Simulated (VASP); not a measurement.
# TiCr2Te4 (P1) in VASP: single point with PBEsol+U

Aim: the single point of TiCr2Te4 with PBEsol+U.

All numbers are computed with VASP 6.6.1; they aren't measurements. Logs are shortened: lines on timing, memory, paths and dates and some standing lists are left out, and cuts for length are marked.

## 1. The cell of the first run

The typed cell holds 14 atoms: a = 7.992 Å, b = 6.840 Å, c = 7.309 Å, α = 63.14°, β = 74.22°, γ = 89.88°.

## 2. Single point, PBEsol+U, collinear spin, antiferromagnetic start

File INCAR:

```
SYSTEM = TiCr2Te4
  ALGO = Normal
  EDIFF = 1E-6
  ENCUT = 520
  GGA = PS
  ISIF = 2
  ISMEAR = -1
  ISPIN = 2
  KPAR = 4
  LASPH = .True.
  LCHARG = .False.
  LDAU = .True.
  LDAUJ = 0 0 0
  LDAUL = 2 2 -1
  LDAUPRINT = 1
  LDAUTYPE = 2
  LDAUU = 3.9 4.55 0
  LMAXMIX = 4
  LORBIT = 11
  LREAL = .False.
  LWAVE = .False.
  MAGMOM = 1.01 -1.01 -4.21 4.21 4.08 -4.08 -0.01 0.01 0.02 -0.02 -0.03 0.03 -0.06 0.06
  NBANDS = 77
  NELM = 150
  PREC = Accurate
  SIGMA = 0.1
```

File KPOINTS:

```
k-points
0
Gamma
  3 4 4
  0 0 0
```

File POSCAR:

```
TiCr2Te4
1.0
    7.9921500482      0.0000000000      0.0000000000
    0.0138262889      6.8395466596      0.0000000000
    1.9877120353      3.2987562665      6.2122750432
Ti Cr Te
2 4 8
Direct
    0.1254360000      0.2180430000      0.4995060000
    0.6254360000      0.2180430000      0.4995060000
    0.2469920000      0.4942400000      0.0125040000
    0.7469920000      0.4942400000      0.0125040000
    0.3768855000      0.7845500000      0.4903650000
    0.8768855000      0.7845500000      0.4903650000
    0.0656855000      0.4719790000      0.7379420000
    0.5656855000      0.4719790000      0.7379420000
    0.1935450000      0.0427830000      0.2241640000
    0.6935450000      0.0427830000      0.2241640000
    0.3075815000      0.9512330000      0.7709930000
    0.8075815000      0.9512330000      0.7709930000
    0.4338745000      0.5371710000      0.2645270000
    0.9338745000      0.5371710000      0.2645270000
```

Potentials or basis: VASP PAW PBE potentials, release 64 (Ti_sv, Cr_pv, Te).

The run is started by

```bash
> cat potpaw_PBE.64/Ti_sv/POTCAR potpaw_PBE.64/Cr_pv/POTCAR potpaw_PBE.64/Te/POTCAR > POTCAR
> mpirun -np 4 vasp_std > vasp.out
```

OUTCAR:

```text
SYSTEM = TiCr2Te4
   EDIFF = 1E-6
   ENCUT = 520
   GGA = PS
   ISIF = 2
   ISMEAR = -1
   ISPIN = 2
   LASPH = .True.
   LORBIT = 11
   LREAL = .False.
   NELM = 150
   PREC = Accurate

 ion  position               nearest neighbor table
   1  0.125  0.218  0.500-   9 2.71  11 2.77  12 2.78  14 2.84  13 2.85   7 2.93   3 3.04
   2  0.625  0.218  0.500-  10 2.71  12 2.77  11 2.78  13 2.84  14 2.85   8 2.93   4 3.04
   3  0.247  0.494  0.013-   9 2.73  11 2.77  13 2.77  14 2.78   7 2.83   8 2.83   1 3.04
   4  0.747  0.494  0.013-  10 2.73  12 2.77  14 2.77  13 2.78   8 2.83   7 2.83   2 3.04
   5  0.377  0.785  0.490-  11 2.70   9 2.74  10 2.75  13 2.81   8 2.85   7 2.85
   6  0.877  0.785  0.490-  12 2.70  10 2.74   9 2.75  14 2.81   7 2.85   8 2.85
   7  0.066  0.472  0.738-   3 2.83   4 2.83   6 2.85   5 2.85   1 2.93
   8  0.566  0.472  0.738-   4 2.83   3 2.83   5 2.85   6 2.85   2 2.93
   9  0.194  0.043  0.224-   1 2.71   3 2.73   5 2.74   6 2.75  11 3.52
  10  0.694  0.043  0.224-   2 2.71   4 2.73   6 2.74   5 2.75  12 3.52
  11  0.308  0.951  0.771-   5 2.70   1 2.77   3 2.77   2 2.78   9 3.52
  12  0.808  0.951  0.771-   6 2.70   2 2.77   4 2.77   1 2.78  10 3.52
  13  0.434  0.537  0.265-   3 2.77   4 2.78   5 2.81   2 2.84   1 2.85
  14  0.934  0.537  0.265-   4 2.77   3 2.78   6 2.81   1 2.84   2 2.85
[... 11 lines left out ...]
 A1 = (  -1.9877120353,  -3.2987562665,  -6.2122750432)
 A2 = (  -0.0138262889,  -6.8395466596,   0.0000000000)
 A3 = (  -7.9921500482,   0.0000000000,   0.0000000000)

Analysis of symmetry for initial positions (statically):
=====================================================================
 Subroutine PRICEL returns following result:

  LATTYP: Found a triclinic cell.
 ALAT       =     7.3092512102
 B/A-ratio  =     0.9357402609
 C/A-ratio  =     0.5467146920
 COS(alpha) =     0.0020215171
 COS(beta)  =     0.2719446874
 COS(gamma) =     0.4518612954
[... 12 lines left out ...]
 Subroutine GETGRP returns: Found  1 space group operations
 (whereof  1 operations were pure point group operations)
 out of a pool of  2 trial point group operations.

The static configuration has the point symmetry C_1 .

Analysis of symmetry for dynamics (positions and initial velocities):
=====================================================================
 Subroutine PRICEL returns following result:

  LATTYP: Found a triclinic cell.
 ALAT       =     7.3092512102
 B/A-ratio  =     0.9357402609
 C/A-ratio  =     0.5467146920
 COS(alpha) =     0.0020215171
 COS(beta)  =     0.2719446874
 COS(gamma) =     0.4518612954
[... 413 lines left out ...]
 spin component 1

 k-point     1 :       0.0000    0.0000    0.0000
  band No.  band energies     occupation
      1     -51.3159      1.00000
      2     -51.1714      1.00000
      3     -36.5879      1.00000
      4     -36.5193      1.00000
      5     -36.4068      1.00000
      6     -36.0644      1.00000
[... 3593 lines left out ...]
     71       9.5136      0.00000
     72       9.7176      0.00000

 [... further k-points ...]

 [bands above 72 left out]

------------------------ aborting loop because EDIFF is reached ----------------------------------------

  FORCE on cell =-STRESS in cart. coord.  units (eV):
  Direction    XX          YY          ZZ          XY          YZ          ZX
  --------------------------------------------------------------------------------------
  -------------------------------------------------------------------------------------
  Total        3.0822091      5.4623072      8.4042794      0.0627937     -0.3724322     -0.4397495
  in kB       14.5422316     25.7718198     39.6523966      0.2962683     -1.7571795     -2.0747910
  external PRESSURE =      26.6554827 kB  Pullay stress =       0.0000000 kB

 VOLUME and BASIS-vectors are now :
 -----------------------------------------------------------------------------
  energy-cutoff  :      520.00
  volume of cell :      339.58
      direct lattice vectors                 reciprocal lattice vectors
     7.992150048  0.000000000  0.000000000     0.125122776 -0.000252938 -0.039900626
     0.013826289  6.839546660  0.000000000     0.000000000  0.146208521 -0.077637624
     1.987712035  3.298756266  6.212275043     0.000000000  0.000000000  0.160971624

 POSITION                                       TOTAL-FORCE (eV/Angst)
 -----------------------------------------------------------------------------------
      1.99839      3.13906      3.10307        -0.057173      0.052006      0.440022
      5.99447      3.13906      3.10307        -0.057173      0.052006      0.440022
      2.00568      3.42163      0.07768         0.001763     -0.209858     -0.476143
      6.00176      3.42163      0.07768         0.001763     -0.209858     -0.476143
      3.99768      6.98356      3.04628         0.072049     -0.510951      0.018331
      7.99375      6.98356      3.04628         0.072049     -0.510951      0.018331
      1.99831      5.66241      4.58430        -0.068210     -0.417195     -0.214256
      5.99439      5.66241      4.58430        -0.068210     -0.417195     -0.214256
      1.99301      1.03208      1.39257         0.009754      0.139675     -0.160613
      5.98908      1.03208      1.39257         0.009754      0.139675     -0.160613
      4.00390      9.04932      4.78962         0.007389      0.722574     -0.018241
      7.99998      9.04932      4.78962         0.007389      0.722574     -0.018241
      4.00082      4.54662      1.64331         0.034429      0.223748      0.410899
      7.99690      4.54662      1.64331         0.034429      0.223748      0.410899
 -----------------------------------------------------------------------------------
    total drift:                                0.001248      0.001114      0.000135

  FREE ENERGIE OF THE ION-ELECTRON SYSTEM (eV)
  ---------------------------------------------------
  free  energy   TOTEN  =       -73.9066747450 eV

  energy  without entropy=      -73.6754901267  energy(sigma->0) =      -73.79108244

 total charge

# of ion       s       p       d       tot
------------------------------------------
    1        2.179   6.127   1.721  10.028
    2        2.179   6.127   1.721  10.028
    3        0.223   6.192   4.256  10.672
    4        0.223   6.192   4.256  10.672
    5        0.235   6.203   4.171  10.610
    6        0.235   6.203   4.171  10.610
    7        1.369   2.025   0.037   3.430
    8        1.369   2.025   0.037   3.430
    9        1.373   2.050   0.042   3.466
   10        1.373   2.050   0.042   3.466
   11        1.368   2.058   0.042   3.468
   12        1.368   2.058   0.042   3.468
   13        1.362   2.053   0.045   3.460
   14        1.362   2.053   0.045   3.460
--------------------------------------------------
tot         16.218  53.418  20.631  90.267

 magnetization (x)

# of ion       s       p       d       tot
------------------------------------------
    1        0.004   0.002   0.140   0.146
    2       -0.004  -0.002  -0.140  -0.146
    3       -0.033  -0.034  -3.877  -3.944
    4        0.033   0.034   3.877   3.944
    5        0.034   0.035   3.687   3.756
    6       -0.034  -0.035  -3.687  -3.756
    7        0.000  -0.005   0.001  -0.004
    8       -0.000   0.005  -0.001   0.004
    9       -0.000   0.034  -0.004   0.030
   10        0.000  -0.034   0.004  -0.030
   11       -0.001  -0.020  -0.002  -0.023
   12        0.001   0.020   0.002   0.023
   13       -0.003  -0.052   0.002  -0.052
   14        0.003   0.052  -0.002   0.052
--------------------------------------------------
tot          0.000   0.000   0.000   0.000
```

Wall time 16 min (4 MPI ranks of Intel Xeon Platinum 8259CL at 2.50GHz (Skylake/Cascade Lake), shared host); peak memory 1.2 GiB.

Results:

| Item | Value |
| --- | --- |
| Free energy | -73.9067 eV |
| Pressure | 2.7 GPa |
| Largest force | 0.723 eV/Å |
| Band gap on the k mesh | zero (filled and empty bands overlap) |
| Net moment | 0.00 μB per cell |
| Site moments | Ti +0.15, -0.15; Cr -3.94, +3.94, +3.76, -3.76; Te -0.00, +0.00, +0.03, -0.03, -0.02, +0.02, -0.05, +0.05 μB |
| Valence electrons inside the program's atomic spheres | Ti 10.03; Cr 10.67, 10.61 (each value once); Te 3.43, 3.47, 3.46 (each value once) |

Forces in eV/Å, atoms in the order of the input:
```
Ti  -0.057  0.052  0.440
Ti  -0.057  0.052  0.440
Cr   0.002 -0.210 -0.476
Cr   0.002 -0.210 -0.476
Cr   0.072 -0.511  0.018
Cr   0.072 -0.511  0.018
Te  -0.068 -0.417 -0.214
Te  -0.068 -0.417 -0.214
Te   0.010  0.140 -0.161
Te   0.010  0.140 -0.161
Te   0.007  0.723 -0.018
Te   0.007  0.723 -0.018
Te   0.034  0.224  0.411
Te   0.034  0.224  0.411
```

Levels at points of the mesh, in eV from the Fermi level:
Spin up:
```tsv
k point	band 56	band 57	band 58	band 59	band 60	band 61	band 62	band 63	band 64	band 65
(0.00, 0.00, 0.00)	-0.54	-0.45	-0.30	-0.28	-0.06	0.04	0.43	0.51	0.68	0.93
(0.00, 0.50, 0.00)	-1.43	-1.19	-0.84	-0.51	-0.27	0.09	0.29	0.32	0.79	0.91
(0.00, 0.00, 0.50)	-1.47	-1.39	-1.27	-0.18	-0.05	0.07	0.37	0.64	0.86	0.92
(0.00, 0.50, 0.50)	-1.21	-1.14	-0.89	-0.29	-0.10	0.11	0.24	0.41	0.69	0.89
```
Spin down:
| k point | band 56 | band 57 | band 58 | band 59 | band 60 | band 61 | band 62 | band 63 | band 64 | band 65 |
| --- | --- | --- | --- | --- | --- | --- | --- | --- | --- | --- |
| (0.00, 0.00, 0.00) | -0.54 | -0.45 | -0.30 | -0.28 | -0.06 | 0.04 | 0.43 | 0.51 | 0.68 | 0.93 |
| (0.00, 0.50, 0.00) | -1.43 | -1.19 | -0.84 | -0.51 | -0.27 | 0.09 | 0.29 | 0.32 | 0.79 | 0.91 |
| (0.00, 0.00, 0.50) | -1.47 | -1.39 | -1.27 | -0.18 | -0.05 | 0.07 | 0.37 | 0.64 | 0.86 | 0.92 |
| (0.00, 0.50, 0.50) | -1.21 | -1.14 | -0.89 | -0.29 | -0.10 | 0.11 | 0.24 | 0.41 | 0.69 | 0.89 |

Eigenvalues of the final occupation matrices:
```csv
site,spin,trace,eigenvalues
site 1 d,1,0.94,0.12 0.14 0.15 0.26 0.26
site 1 d,2,0.80,0.08 0.10 0.11 0.25 0.27
site 2 d,1,0.80,0.08 0.10 0.11 0.25 0.27
site 2 d,2,0.94,0.12 0.14 0.15 0.26 0.26
site 3 d,1,0.19,0.01 0.01 0.03 0.07 0.07
site 3 d,2,4.09,0.72 0.76 0.84 0.88 0.88
site 4 d,1,4.09,0.72 0.76 0.84 0.88 0.88
site 4 d,2,0.19,0.01 0.01 0.03 0.07 0.07
site 5 d,1,3.95,0.54 0.73 0.89 0.89 0.90
site 5 d,2,0.25,0.01 0.02 0.02 0.09 0.10
site 6 d,1,0.25,0.01 0.02 0.02 0.09 0.10
site 6 d,2,3.95,0.54 0.73 0.89 0.89 0.90
```

Caveat: the PAW data sets were made with another functional, which shifts forces and pressure a little; spin-orbit coupling is left out, which moves the levels of the heavy elements; the U is typed as a test and isn't derived for this compound.
